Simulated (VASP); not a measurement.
# LaPd2 (I4/mmm) in VASP: reference runs

Reference runs on LaPd2: the cell as given and a disturbed copy.

All numbers are computed with VASP 6.6.1; they aren't measurements. Logs are shortened: lines on timing, memory, paths and dates and some standing lists are left out, and cuts for length are marked.

## 1. Starting point

The structure is tetragonal, space group I4/mmm (No. 139). Conventional cell: a = 4.008 Å, b = 4.008 Å, c = 8.943 Å, α = 90.00°, β = 90.00°, γ = 90.00°. La (site symmetry 4/mmm) is surrounded by 8 Pd at 3.00 Å. Around Pd (site symmetry -4m2) lie 4 Pd at 2.83 Å and 4 La at 3.00 Å.

The cell comes from a database or a generator and needn't be the stable form of this composition.

## 2. Single point, PBE

Contents of INCAR:

```
PREC     = Accurate       # precision mode
ENCUT    = 520            # plane-wave cutoff, eV
EDIFF    = 1E-7           # SCF threshold, eV
ISMEAR   = -1             # smearing method
SIGMA    = 0.05           # smearing width, eV
LREAL    = F              # projectors in reciprocal space
LASPH    = T              # aspherical terms in the spheres
NELM     = 80             # most SCF steps
ALGO     = Normal         # electronic algorithm
ISIF     = 2              # what is computed and relaxed
LWAVE    = F              # write WAVECAR
LCHARG   = F              # write CHGCAR
GGA      = PE             # functional
NBANDS   = 22             # bands
```

Contents of KPOINTS:

```
regular mesh
0
Gamma
  9 9 9
```

Contents of POSCAR:

```
LaPd2
1.0
   -2.0038740000      2.0038740000      4.4717310000
    2.0038740000     -2.0038740000      4.4717310000
    2.0038740000      2.0038740000     -4.4717310000
La Pd
1 2
Direct
    0.0000000000      0.0000000000      0.0000000000
    0.2500000000      0.7500000000      0.5000000000
    0.7500000000      0.2500000000      0.5000000000
```

Potentials or basis: VASP PAW PBE potentials, release 64 (La, Pd).

Launch:

```console
cat potpaw_PBE.64/La/POTCAR potpaw_PBE.64/Pd/POTCAR > POTCAR
mpirun -np 1 vasp_std > vasp.out
```

OUTCAR:

```text
PREC = Accurate
   ENCUT = 520
   EDIFF = 1E-7
   ISMEAR = -1
   LREAL = F
   LASPH = T
   NELM = 80
   ISIF = 2
   GGA = PE

 ion  position               nearest neighbor table
   1  0.000  0.000  0.000-   2 3.00   3 3.00   2 3.00   3 3.00   3 3.00   2 3.00   3 3.00   2 3.00

   2  0.250  0.750  0.500-   3 2.83   3 2.83   3 2.83   3 2.83   1 3.00   1 3.00   1 3.00   1 3.00

   3  0.750  0.250  0.500-   2 2.83   2 2.83   2 2.83   2 2.83   1 3.00   1 3.00   1 3.00   1 3.00

  LATTYP: Found a body centered tetragonal cell.
 ALAT       =     4.0077480000
 C/A-ratio  =     2.2315430012

  Lattice vectors:

 A1 = (  -2.0038740000,   2.0038740000,   4.4717310000)
 A2 = (   2.0038740000,  -2.0038740000,   4.4717310000)
 A3 = (   2.0038740000,   2.0038740000,  -4.4717310000)

Analysis of symmetry for initial positions (statically):
=====================================================================
 Subroutine PRICEL returns:
 Original cell was already a primitive cell.

 Routine SETGRP: Setting up the symmetry group for a
 body centered tetragonal supercell.

 Subroutine GETGRP returns: Found 16 space group operations
 (whereof 16 operations were pure point group operations)
 out of a pool of 16 trial point group operations.

The static configuration has the point symmetry D_4h.

Analysis of symmetry for dynamics (positions and initial velocities):
=====================================================================
 Subroutine PRICEL returns:
 Original cell was already a primitive cell.

 Routine SETGRP: Setting up the symmetry group for a
 body centered tetragonal supercell.

 Subroutine GETGRP returns: Found 16 space group operations
 (whereof 16 operations were pure point group operations)
 out of a pool of 16 trial point group operations.

The dynamic configuration has the point symmetry D_4h.

 Subroutine INISYM returns: Found 16 space group operations
 (whereof 16 operations are pure point group operations),
 and found     1 'primitive' translations

----------------------------------------------------------------------------------------

                                     Primitive cell

  volume of cell :      71.8251

  direct lattice vectors                    reciprocal lattice vectors
    -2.003874000  2.003874000  4.471731000     0.000000000  0.249516686  0.111813524
     2.003874000 -2.003874000  4.471731000     0.249516686  0.000000000  0.111813524
     2.003874000  2.003874000 -4.471731000     0.249516686  0.249516686  0.000000000

  length of vectors
     5.294091060  5.294091060  5.294091060     0.273424287  0.273424287  0.352869882

  position of ions in fractional coordinates (direct lattice)
     0.000000000  0.000000000  0.000000000
     0.250000000  0.750000000  0.500000000
     0.750000000  0.250000000  0.500000000

  ion indices of the primitive-cell ions
   primitive index   ion index
                 1           1
                 2           2
                 3           3

----------------------------------------------------------------------------------------

 KPOINTS: regular mesh

Automatic generation of k-mesh.
 Grid dimensions read from file:
 generate k-points for:    9    9    9

 Generating k-lattice:

  Cartesian coordinates                     Fractional coordinates (reciprocal lattice)
     0.000000000  0.027724076  0.012423725     0.111111111  0.000000000  0.000000000
     0.027724076  0.000000000  0.012423725     0.000000000  0.111111111  0.000000000
     0.027724076  0.027724076  0.000000000     0.000000000  0.000000000  0.111111111

  Length of vectors
     0.030380476  0.030380476  0.039207765

  Shift w.r.t. Gamma in fractional coordinates (k-lattice)
     0.000000000  0.000000000  0.000000000

 Subroutine IBZKPT returns following result:
 ===========================================

 Found     75 irreducible k-points:

 Following reciprocal coordinates:
            Coordinates               Weight
  0.000000  0.000000  0.000000      1.000000
  0.111111 -0.000000  0.000000      8.000000
  0.222222  0.000000  0.000000      8.000000
  0.333333 -0.000000  0.000000      8.000000
  0.444444  0.000000  0.000000      8.000000
  0.111111  0.111111  0.000000      8.000000
[... 16 lines left out ...]
 -0.333333  0.333333  0.000000      4.000000
  0.444444  0.444444  0.000000      8.000000
 [... further k-points ...]
   k-points           NKPTS =     75   k-points in BZ     NKDIM =     75   number of bands    NBANDS=     22
   number of dos      NEDOS =    301   number of ions     NIONS =      3
   total plane-waves  NPLWV =  64000
   dimension x,y,z NGX =    40 NGY =   40 NGZ =   40
   dimension x,y,z NGXF=    80 NGYF=   80 NGZF=   80
   ions per type =               1   2
   NGX,Y,Z   is equivalent  to a cutoff of  12.56, 12.56, 12.56 a.u.
   NGXF,Y,Z  is equivalent  to a cutoff of  25.12, 25.12, 25.12 a.u.
 SYSTEM =  unknown system
   PREC   = accura    normal or accurate (medium, high low for compatibility)
   ISTART =      0    job   : 0-new  1-cont  2-samecut
   ICHARG =      2    charge: 1-file 2-atom 10-const
   ISPIN  =      1    spin polarized calculation?
   LNONCOLLINEAR =      F non collinear calculations
   LSORBIT =      F    spin-orbit coupling
   LASPH  =      T    aspherical Exc in radial PAW
   ENCUT  =  520.0 eV  38.22 Ry    6.18 a.u.   9.84  9.84  9.84*2*pi/ulx,y,z
   NELM   =     80;   NELMIN=  2; NELMDL= -5     # of ELM steps
   EDIFF  = 0.1E-06   stopping-criterion for ELM
   LREAL  =      F    real-space projection
   EDIFFG = 0.1E-05   stopping-criterion for IOM
   NSW    =      0    number of steps for IOM
   IBRION =     -1    ionic relax: 0-MD 1-quasi-New 2-CG
   NFREE  =      0    steps in history (QN), initial steepest desc. (CG)
   ISIF   =      2    stress and relaxation
   ISYM   =      2    0-nonsym 1-usesym 2-fastsym
   POTIM  = 0.5000    time-step for ionic-motion
   TEBEG  =    0.0;   TEEND  =   0.0 temperature during run
   PSTRESS=    0.0 pullay stress
   NELECT =      31.0000    total number of electrons
   NUPDOWN=      -1.0000    fix difference up-down
   EMIN   =  10.00;   EMAX   =-10.00  energy-range for DOS
   EFERMI =   0.00;   METHOD = LEGACY
   ISMEAR =    -1;   SIGMA  =   0.05  broadening in eV -4-tet -1-fermi 0-gaus
   EFERMI_NEDOS =   21; number of points for ismear=-14 and -15
   IALGO  =     38    algorithm
   IMIX   =      4    mixing-type and parameters
     AMIX     =   0.40;   BMIX     =  1.00
     AMIX_MAG =   1.60;   BMIX_MAG =  1.00
  volume/ion in A,a.u.               =      23.94       161.57
  Fermi-wavevector in a.u.,A,eV,Ry     =   1.237190  2.337951 20.825625  1.530640
  Thomas-Fermi vector in A             =   2.371768
   LORBIT       =      0    0 simple, 1 ext, 2 COOP (PROOUT), +10 PAW based schemes
   GGA     = PE    functional components
   LHFCALC =     F    Hartree Fock is set to
   AEXX    =    0.0000 exact exchange contribution
   IVDW    =     0    specifies the selected vdW correction
   LEPSILON=     F    determine dielectric tensor
   LRPA    =     F    only Hartree local field effects (RPA)
 non-spin polarized calculation
  energy-cutoff  :      520.00
  volume of cell :       71.83
 maximum number of plane-waves:      1977
   NGX = 19   NGY = 19   NGZ = 19

 number of electron      31.0000000 magnetization

 Free energy of the ion-electron system (eV)
  ---------------------------------------------------
  ext. energy  EPLUGINS =         0.00000000
  ---------------------------------------------------
  free energy    TOTEN  =       -17.07769862 eV

  energy without entropy =      -17.06328810  energy(sigma->0) =      -17.07049336

 E-fermi :   7.8621     XC(G=0): -10.6529

 val. band max:        7.8540349891   @ k =  -0.1111   0.1111   0.0000
 cond. band min:       7.9022394700   @ k =  -0.1111  -0.1111   0.1111
 fundamental gap:      0.0482044809
 Fermi energy:         7.8621498014

 k-point     1 :       0.0000    0.0000    0.0000
  band No.  band energies     occupation
      1     -24.7659      2.00000
      2      -8.5503      2.00000
      3      -8.4555      2.00000
      4      -8.4555      2.00000
      5       2.7205      2.00000
      6       3.7952      2.00000
[... 14 lines left out ...]
     21      10.0051      0.00000
     22      10.0052      0.00000

 k-point     2 :       0.1111   -0.0000    0.0000
  band No.  band energies     occupation
      1     -24.7618      2.00000
      2      -8.5522      2.00000
      3      -8.5084      2.00000
      4      -8.4496      2.00000
      5       2.8958      2.00000
      6       3.8657      2.00000
[... 14 lines left out ...]
     21      10.0254      0.00000
     22      10.0506      0.00000

 k-point     3 :       0.2222    0.0000    0.0000
  band No.  band energies     occupation
      1     -24.7514      2.00000
      2      -8.6415      2.00000
      3      -8.5538      2.00000
      4      -8.4347      2.00000
      5       3.3654      2.00000
      6       4.0755      2.00000
[... 14 lines left out ...]
     21      10.0791      0.00000
     22      10.0992      0.00000

 k-point     4 :       0.3333   -0.0000    0.0000
  band No.  band energies     occupation
      1     -24.7395      2.00000
      2      -8.7845      2.00000
      3      -8.5572      2.00000
      4      -8.4177      2.00000
      5       3.9697      2.00000
      6       4.4171      2.00000
[... 14 lines left out ...]
     21      10.1115      0.00000
     22      10.1527      0.00000

 k-point     5 :       0.4444    0.0000    0.0000
  band No.  band energies     occupation
      1     -24.7318      2.00000
      2      -8.8747      2.00000
      3      -8.5589      2.00000
      4      -8.4066      2.00000
      5       4.3663      2.00000
      6       4.5770      2.00000
[... 14 lines left out ...]
     21      10.1711      0.00000
     22      10.2312      0.00000

 k-point     6 :       0.1111    0.1111    0.0000
  band No.  band energies     occupation
      1     -24.7573      2.00000
      2      -8.5610      2.00000
      3      -8.5060      2.00000
      4      -8.4954      2.00000
      5       3.0931      2.00000
      6       3.9431      2.00000
[... 14 lines left out ...]
     21      10.0485      0.00000
     22      10.1475      0.00000

 k-point     7 :       0.2222    0.1111    0.0000
  band No.  band energies     occupation
      1     -24.7468      2.00000
      2      -8.6355      2.00000
      3      -8.5613      2.00000
      4      -8.4847      2.00000
      5       3.4949      2.00000
      6       4.1716      2.00000
[... 324 lines left out ...]
      6       4.2880      2.00000
[... 14 lines left out ...]
     21      10.1607      0.00000
     22      10.1764      0.00000

 k-point    21 :       0.4444    0.3333    0.0000
  band No.  band energies     occupation
      1     -24.7089      2.00000
      2      -8.8347      2.00000
      3      -8.7237      2.00000
      4      -8.5313      2.00000
      5       3.9149      2.00000
      6       4.1273      2.00000
[... 14 lines left out ...]
     21      10.0875      0.00000
     22      10.2327      0.00000

 k-point    22 :      -0.4444    0.3333   -0.0000
  band No.  band energies     occupation
      1     -24.7095      2.00000
      2      -8.8403      2.00000
      3      -8.7216      2.00000
      4      -8.5225      2.00000
      5       4.0045      2.00000
      6       4.1573      2.00000
[... 14 lines left out ...]
     21      10.0814      0.00000
     22      10.2727      0.00000

 k-point    23 :      -0.3333    0.3333    0.0000
  band No.  band energies     occupation
      1     -24.7169      2.00000
      2      -8.7751      2.00000
      3      -8.7121      2.00000
      4      -8.5228      2.00000
      5       3.9121      2.00000
      6       4.1625      2.00000
[... 14 lines left out ...]
     21      10.1019      0.00000
     22      10.2733      0.00000

 k-point    24 :       0.4444    0.4444    0.0000
  band No.  band energies     occupation
      1     -24.7024      2.00000
      2      -8.8497      2.00000
      3      -8.7866      2.00000
      4      -8.5188      2.00000
      5       3.8708      2.00000
      6       3.9221      2.00000
[... 14 lines left out ...]
     21      10.0808      0.00000
     22      10.1896      0.00000

 [... further k-points ...]

------------------------ aborting loop because EDIFF is reached ----------------------------------------

  FORCE on cell =-STRESS in cart. coord.  units (eV):
  Direction    XX          YY          ZZ          XY          YZ          ZX
  --------------------------------------------------------------------------------------
  -------------------------------------------------------------------------------------
  Total       -0.2503626     -0.2503626     -0.2088085      0.0000000      0.0000000      0.0000000
  in kB       -5.5847478     -5.5847478     -4.6578164      0.0000000      0.0000000      0.0000000
  external PRESSURE =      -5.2757707 kB  Pullay stress =       0.0000000 kB

 VOLUME and BASIS-vectors are now :
 -----------------------------------------------------------------------------
  energy-cutoff  :      520.00
  volume of cell :       71.83
      direct lattice vectors                 reciprocal lattice vectors
    -2.003874000  2.003874000  4.471731000     0.000000000  0.249516686  0.111813524
     2.003874000 -2.003874000  4.471731000     0.249516686  0.000000000  0.111813524
     2.003874000  2.003874000 -4.471731000     0.249516686  0.249516686  0.000000000

 POSITION                                       TOTAL-FORCE (eV/Angst)
 -----------------------------------------------------------------------------------
      0.00000      0.00000      0.00000         0.000000     -0.000000      0.000000
      2.00387     -0.00000      2.23587        -0.000000     -0.000000      0.000000
     -0.00000      2.00387      2.23587        -0.000000      0.000000     -0.000000
 -----------------------------------------------------------------------------------
    total drift:                                0.000000     -0.000000     -0.000000

  FREE ENERGIE OF THE ION-ELECTRON SYSTEM (eV)
  ---------------------------------------------------
  free  energy   TOTEN  =       -17.0776986185 eV

  energy  without entropy=      -17.0632880961  energy(sigma->0) =      -17.07049336
```

Run time: 2 min. Hardware: 1 thread of Intel Xeon 6975P-C (Granite Rapids), shared host; peak memory 0.33 GiB.

What came out:

* Free energy: -17.0777 eV
* Pressure: -0.5 GPa
* Band gap on the k mesh: none (metal or under the smearing width)

(Part 1 of 2 ends here.)
